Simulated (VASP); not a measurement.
# ScF3 (P4/mmm) in VASP: single point with r2SCAN

Aim: the single point of ScF3 with r2SCAN.

Everything below comes from runs of VASP 6.6.1. Logs are shortened: lines on timing, memory, paths and dates and some standing lists are left out, and cuts for length are marked.

### 1 The cell of the first run

The structure is tetragonal, space group P4/mmm (No. 123). The conventional cell has a = 3.912 Å, b = 3.912 Å, c = 4.113 Å, α = 90.00°, β = 90.00°, γ = 90.00°. Within 2.6 Å of Sc (site symmetry 4/mmm) lie 6 F at 1.96 to 2.06 Å. Within 2.6 Å of F (site symmetry mmm) lie 2 Sc at 1.96 Å. Within 2.7 Å of F (site symmetry 4/mmm) lie 2 Sc at 2.06 Å.

### 2 Single point, r2SCAN (strain -0.025 along x and y, +0.025 along z)

Contents of POSCAR:

```
ScF3
1.0
    3.9121387500      0.0000000000      0.0000000000
    0.0000000000      3.9121387500      0.0000000000
    0.0000000000      0.0000000000      4.1127612500
Sc F
1 3
Direct
    0.0000000000      0.0000000000      0.0000000000
    0.5000000000      0.0000000000      0.0000000000
    0.0000000000      0.5000000000      0.0000000000
    0.0000000000      0.0000000000      0.5000000000
```

Contents of INCAR.step1:

```
PREC = Accurate ; ENCUT = 1490
ISMEAR = 0 ; SIGMA = 0.05
LREAL = False ; LASPH = True
NELM = 120 ; NBANDS = 24
GGA = PE ; ALGO = Normal
EDIFF = 1E-5 ; LWAVE = True
LCHARG = False ; GGA_COMPAT = False
```

Contents of INCAR.step2:

```
PREC = Accurate ; ENCUT = 1490
EDIFF = 1E-6 ; ISMEAR = 0
SIGMA = 0.05 ; LREAL = False
LASPH = True ; NELM = 120
ALGO = Normal ; ISIF = 2
LWAVE = False ; LCHARG = True
METAGGA = R2SCAN ; LMIXTAU = True
LELF = True ; LVHAR = True
NBANDS = 24 ; ISTART = 1
GGA_COMPAT = False
```

Contents of KPOINTS:

```
regular mesh
0
Gamma
  6 6 6
```

Potentials or basis: VASP PAW PBE potentials, release 64 (Sc_sv, F_h).

Started as:

```
$ cat potpaw_PBE.64/Sc_sv/POTCAR potpaw_PBE.64/F_h/POTCAR > POTCAR
$ cp INCAR.step1 INCAR
$ mpirun -np 1 vasp_std > vasp.out
$ cp INCAR.step2 INCAR
$ mpirun -np 1 vasp_std > vasp.out
```

OUTCAR:

```text
PREC = Accurate
   ENCUT = 1490
   EDIFF = 1E-6
   ISMEAR = 0
   LREAL = False
   LASPH = True
   NELM = 120
   ISIF = 2
   METAGGA = R2SCAN
   ISTART = 1

 ion  position               nearest neighbor table
   1  0.000  0.000  0.000-   2 1.96   3 1.96   3 1.96   2 1.96   4 2.06   4 2.06
   2  0.500  0.000  0.000-   1 1.96   1 1.96
   3  0.000  0.500  0.000-   1 1.96   1 1.96
   4  0.000  0.000  0.500-   1 2.06   1 2.06

  LATTYP: Found a simple tetragonal cell.
 ALAT       =     3.9121387500
 C/A-ratio  =     1.0512820513

  Lattice vectors:

 A1 = (   3.9121387500,   0.0000000000,   0.0000000000)
 A2 = (   0.0000000000,   3.9121387500,   0.0000000000)
 A3 = (   0.0000000000,   0.0000000000,   4.1127612500)

Analysis of symmetry for initial positions (statically):
=====================================================================
 Subroutine PRICEL returns:
 Original cell was already a primitive cell.

 Routine SETGRP: Setting up the symmetry group for a
 simple tetragonal supercell.

 Subroutine GETGRP returns: Found 16 space group operations
 (whereof 16 operations were pure point group operations)
 out of a pool of 16 trial point group operations.

The static configuration has the point symmetry D_4h.

Analysis of symmetry for dynamics (positions and initial velocities):
=====================================================================
 Subroutine PRICEL returns:
 Original cell was already a primitive cell.

 Routine SETGRP: Setting up the symmetry group for a
 simple tetragonal supercell.

 Subroutine GETGRP returns: Found 16 space group operations
 (whereof 16 operations were pure point group operations)
 out of a pool of 16 trial point group operations.

The dynamic configuration has the point symmetry D_4h.

 Subroutine INISYM returns: Found 16 space group operations
 (whereof 16 operations are pure point group operations),
 and found     1 'primitive' translations

----------------------------------------------------------------------------------------

                                     Primitive cell

  volume of cell :      62.9451

  direct lattice vectors                    reciprocal lattice vectors
     3.912138750  0.000000000  0.000000000     0.255614656  0.000000000  0.000000000
     0.000000000  3.912138750  0.000000000     0.000000000  0.255614656  0.000000000
     0.000000000  0.000000000  4.112761250     0.000000000  0.000000000  0.243145648

  length of vectors
     3.912138750  3.912138750  4.112761250     0.255614656  0.255614656  0.243145648

  position of ions in fractional coordinates (direct lattice)
     0.000000000  0.000000000  0.000000000
     0.500000000  0.000000000  0.000000000
     0.000000000  0.500000000  0.000000000
     0.000000000  0.000000000  0.500000000

  ion indices of the primitive-cell ions
   primitive index   ion index
                 1           1
                 2           2
                 3           3
                 4           4

----------------------------------------------------------------------------------------

 KPOINTS: regular mesh

Automatic generation of k-mesh.
 Grid dimensions read from file:
 generate k-points for:    6    6    6

 Generating k-lattice:

  Cartesian coordinates                     Fractional coordinates (reciprocal lattice)
     0.042602443  0.000000000  0.000000000     0.166666667  0.000000000  0.000000000
     0.000000000  0.042602443  0.000000000     0.000000000  0.166666667  0.000000000
     0.000000000  0.000000000  0.040524275     0.000000000  0.000000000  0.166666667

  Length of vectors
     0.042602443  0.042602443  0.040524275

  Shift w.r.t. Gamma in fractional coordinates (k-lattice)
     0.000000000  0.000000000  0.000000000

 Subroutine IBZKPT returns following result:
 ===========================================

 Found     40 irreducible k-points:

 Following reciprocal coordinates:
            Coordinates               Weight
  0.000000  0.000000  0.000000      1.000000
  0.166667  0.000000  0.000000      4.000000
  0.333333  0.000000  0.000000      4.000000
  0.500000  0.000000  0.000000      2.000000
  0.166667  0.166667  0.000000      4.000000
  0.333333  0.166667  0.000000      8.000000
[... 16 lines left out ...]
  0.333333  0.000000  0.333333      8.000000
  0.500000  0.000000  0.333333      4.000000
 [... further k-points ...]
   k-points           NKPTS =     40   k-points in BZ     NKDIM =     40   number of bands    NBANDS=     24
   number of dos      NEDOS =    301   number of ions     NIONS =      4
   total plane-waves  NPLWV = 135000
   dimension x,y,z NGX =    50 NGY =   50 NGZ =   54
   dimension x,y,z NGXF=   100 NGYF=  100 NGZF=  108
   ions per type =               1   3
   NGX,Y,Z   is equivalent  to a cutoff of  21.25, 21.25, 21.83 a.u.
   NGXF,Y,Z  is equivalent  to a cutoff of  42.49, 42.49, 43.66 a.u.
 SYSTEM =  unknown system
   PREC   = accura    normal or accurate (medium, high low for compatibility)
   ISTART =      1    job   : 0-new  1-cont  2-samecut
   ICHARG =      0    charge: 1-file 2-atom 10-const
   ISPIN  =      1    spin polarized calculation?
   LNONCOLLINEAR =      F non collinear calculations
   LSORBIT =      F    spin-orbit coupling
   LASPH  =      T    aspherical Exc in radial PAW
   ENCUT  = 1490.0 eV 109.51 Ry   10.46 a.u.  12.31 12.31 12.94*2*pi/ulx,y,z
   NELM   =    120;   NELMIN=  2; NELMDL=  0     # of ELM steps
   EDIFF  = 0.1E-05   stopping-criterion for ELM
   LREAL  =      F    real-space projection
   EDIFFG = 0.1E-04   stopping-criterion for IOM
   NSW    =      0    number of steps for IOM
   IBRION =     -1    ionic relax: 0-MD 1-quasi-New 2-CG
   NFREE  =      0    steps in history (QN), initial steepest desc. (CG)
   ISIF   =      2    stress and relaxation
   ISYM   =      2    0-nonsym 1-usesym 2-fastsym
   POTIM  = 0.5000    time-step for ionic-motion
   TEBEG  =    0.0;   TEEND  =   0.0 temperature during run
   PSTRESS=    0.0 pullay stress
   NELECT =      32.0000    total number of electrons
   NUPDOWN=      -1.0000    fix difference up-down
   EMIN   =  10.00;   EMAX   =-10.00  energy-range for DOS
   EFERMI =   0.00;   METHOD = LEGACY
   ISMEAR =     0;   SIGMA  =   0.05  broadening in eV -4-tet -1-fermi 0-gaus
   EFERMI_NEDOS =   21; number of points for ismear=-14 and -15
   IALGO  =     38    algorithm
   IMIX   =      4    mixing-type and parameters
     AMIX     =   0.40;   BMIX     =  1.00
     AMIX_MAG =   1.60;   BMIX_MAG =  1.00
  volume/ion in A,a.u.               =      15.74       106.19
  Fermi-wavevector in a.u.,A,eV,Ry     =   1.306584  2.469087 23.227362  1.707163
  Thomas-Fermi vector in A             =   2.437377
   LORBIT       =      0    0 simple, 1 ext, 2 COOP (PROOUT), +10 PAW based schemes
   METAGGA = R2SCAN    functional components
   LHFCALC =     F    Hartree Fock is set to
   AEXX    =    0.0000 exact exchange contribution
   IVDW    =     0    specifies the selected vdW correction
   LEPSILON=     F    determine dielectric tensor
   LRPA    =     F    only Hartree local field effects (RPA)
 non-spin polarized calculation
 Gauss-broadening in eV      SIGMA  =   0.05
  energy-cutoff  :     1490.00
  volume of cell :       62.95
 maximum number of plane-waves:      8258
 NGX is ok and might be reduce to    50
   NGX = 25   NGY = 25   NGZ = 25

 number of electron      32.0000003 magnetization

 Free energy of the ion-electron system (eV)
  ---------------------------------------------------
  ext. energy  EPLUGINS =         0.00000000
  ---------------------------------------------------
  free energy    TOTEN  =       -37.54192732 eV

  energy without entropy =      -37.54192732  energy(sigma->0) =      -37.54192732

 E-fermi :  -3.1005     XC(G=0):  -8.7806

 val. band max:       -3.4382800789   @ k =   0.5000   0.5000   0.5000
 cond. band min:       3.6806507426   @ k =   0.0000   0.0000   0.0000
 fundamental gap:      7.1189308215
 Fermi energy:        -3.1005115802

 k-point     1 :       0.0000    0.0000    0.0000
  band No.  band energies     occupation
      1     -50.8962      2.00000
      2     -28.6682      2.00000
      3     -28.6682      2.00000
      4     -28.5405      2.00000
      5     -25.0086      2.00000
      6     -24.8263      2.00000
[... 16 lines left out ...]
     23      13.5642      0.00000
     24      13.8730      0.00000

 k-point     2 :       0.1667    0.0000    0.0000
  band No.  band energies     occupation
      1     -50.8943      2.00000
      2     -28.8886      2.00000
      3     -28.6667      2.00000
      4     -28.5389      2.00000
      5     -24.9328      2.00000
      6     -24.5438      2.00000
[... 16 lines left out ...]
     23      12.3599      0.00000
     24      13.9141      0.00000

 k-point     3 :       0.3333    0.0000    0.0000
  band No.  band energies     occupation
      1     -50.8903      2.00000
      2     -29.2507      2.00000
      3     -28.6635      2.00000
      4     -28.5356      2.00000
      5     -24.9149      2.00000
      6     -24.1028      2.00000
[... 16 lines left out ...]
     23      10.4820      0.00000
     24      14.6130      0.00000

 k-point     4 :       0.5000    0.0000    0.0000
  band No.  band energies     occupation
      1     -50.8883      2.00000
      2     -29.4056      2.00000
      3     -28.6619      2.00000
      4     -28.5340      2.00000
      5     -24.9112      2.00000
      6     -24.0945      2.00000
[... 16 lines left out ...]
     23       9.4535      0.00000
     24      15.0333      0.00000

 k-point     5 :       0.1667    0.1667    0.0000
  band No.  band energies     occupation
      1     -50.8923      2.00000
      2     -28.8896      2.00000
      3     -28.8842      2.00000
      4     -28.5372      2.00000
      5     -24.6303      2.00000
      6     -24.4882      2.00000
[... 16 lines left out ...]
     23      12.4074      0.00000
     24      12.8518      0.00000

 k-point     6 :       0.3333    0.1667    0.0000
  band No.  band energies     occupation
      1     -50.8884      2.00000
      2     -29.2488      2.00000
      3     -28.8834      2.00000
      4     -28.5340      2.00000
      5     -24.5601      2.00000
      6     -24.0978      2.00000
[... 16 lines left out ...]
     23      10.7036      0.00000
     24      13.2884      0.00000
[... 379 lines left out ...]
 k-point    21 :       0.0000    0.0000    0.3333
  band No.  band energies     occupation
      1     -50.8936      2.00000
      2     -28.8357      2.00000
      3     -28.6660      2.00000
      4     -28.6660      2.00000
      5     -24.9929      2.00000
      6     -24.8238      2.00000
[... 16 lines left out ...]
     23       9.9829      0.00000
     24      14.7446      0.00000

 k-point    22 :       0.1667    0.0000    0.3333
  band No.  band energies     occupation
      1     -50.8917      2.00000
      2     -28.8861      2.00000
      3     -28.8338      2.00000
      4     -28.6644      2.00000
      5     -24.9209      2.00000
      6     -24.5359      2.00000
[... 16 lines left out ...]
     23      10.2260      0.00000
     24      13.2060      0.00000

 k-point    23 :       0.3333    0.0000    0.3333
  band No.  band energies     occupation
      1     -50.8877      2.00000
      2     -29.2478      2.00000
      3     -28.8301      2.00000
      4     -28.6612      2.00000
      5     -24.9050      2.00000
      6     -23.8946      2.00000
[... 16 lines left out ...]
     23      10.8266      0.00000
     24      11.3288      0.00000

 k-point    24 :       0.5000    0.0000    0.3333
  band No.  band energies     occupation
      1     -50.8858      2.00000
      2     -29.4026      2.00000
      3     -28.8282      2.00000
      4     -28.6596      2.00000
      5     -24.9016      2.00000
      6     -23.5857      2.00000
[... 16 lines left out ...]
     23      10.0662      0.00000
     24      11.4578      0.00000

 [... further k-points ...]

------------------------ aborting loop because EDIFF is reached ----------------------------------------

  FORCE on cell =-STRESS in cart. coord.  units (eV):
  Direction    XX          YY          ZZ          XY          YZ          ZX
  --------------------------------------------------------------------------------------
  -------------------------------------------------------------------------------------
  Total        4.0382732      4.0382732     -1.2749280      0.0000000     -0.0000000      0.0000000
  in kB      102.7884410    102.7884410    -32.4514612      0.0000000     -0.0000000      0.0000000
  external PRESSURE =      57.7084736 kB  Pullay stress =       0.0000000 kB

 VOLUME and BASIS-vectors are now :
 -----------------------------------------------------------------------------
  energy-cutoff  :     1490.00
  volume of cell :       62.95
      direct lattice vectors                 reciprocal lattice vectors
     3.912138750  0.000000000  0.000000000     0.255614656  0.000000000  0.000000000
     0.000000000  3.912138750  0.000000000     0.000000000  0.255614656  0.000000000
     0.000000000  0.000000000  4.112761250     0.000000000  0.000000000  0.243145648

 POSITION                                       TOTAL-FORCE (eV/Angst)
 -----------------------------------------------------------------------------------
      0.00000      0.00000      0.00000         0.000000      0.000000      0.000000
      1.95607      0.00000      0.00000         0.000000      0.000000      0.000000
      0.00000      1.95607      0.00000         0.000000      0.000000      0.000000
      0.00000      0.00000      2.05638         0.000000      0.000000      0.000000
 -----------------------------------------------------------------------------------
    total drift:                                0.000000      0.000000     -0.000000

  FREE ENERGIE OF THE ION-ELECTRON SYSTEM (eV)
  ---------------------------------------------------
  free  energy   TOTEN  =       -37.5419273244 eV

  energy  without entropy=      -37.5419273244  energy(sigma->0) =      -37.54192732
```

It took 16 min on 1 thread of Intel Xeon Platinum 8488C (Sapphire Rapids), shared host; peak memory 0.54 GiB.

Results:

```yaml
Free_energy: -37.5419 eV
Pressure: 5.8 GPa
Band_gap_on_the_k_mesh: 7.12 eV (least direct gap 7.46 eV)
```

Stress tensor (GPa, compression positive):
```
10.28  0.00  0.00
 0.00 10.28  0.00
 0.00  0.00 -3.25
```

Levels at points of the mesh, in eV from the valence-band top:
| k point | band 13 | band 14 | band 15 | band 16 | band 17 | band 18 | band 19 | band 20 |
| --- | --- | --- | --- | --- | --- | --- | --- | --- |
| (0.00, 0.00, 0.00) | -0.87 | -0.58 | -0.35 | -0.35 | 7.12 | 7.13 | 7.13 | 8.39 |
| (0.50, 0.00, 0.00) | -1.45 | -0.67 | -0.61 | -0.33 | 7.18 | 8.13 | 8.14 | 8.77 |
| (0.50, 0.50, 0.00) | -1.06 | -0.66 | -0.66 | -0.31 | 8.19 | 8.19 | 8.89 | 9.37 |
| (0.00, 0.00, 0.50) | -0.86 | -0.86 | -0.76 | -0.76 | 7.15 | 7.88 | 7.88 | 9.05 |
| (0.50, 0.00, 0.50) | -1.35 | -1.30 | -0.74 | -0.01 | 7.92 | 8.16 | 8.68 | 9.71 |
| (0.50, 0.50, 0.50) | -2.32 | -0.30 | 0.00 | 0.00 | 8.74 | 8.74 | 8.93 | 11.46 |

Caveat: the cell differs from its parent crystal (strain -0.025 along x and y, +0.025 along z); the stress differs along the axes, from -3 to 10 GPa; the PAW data sets were made with another functional, which shifts forces and pressure a little. A k mesh can miss the band edges.
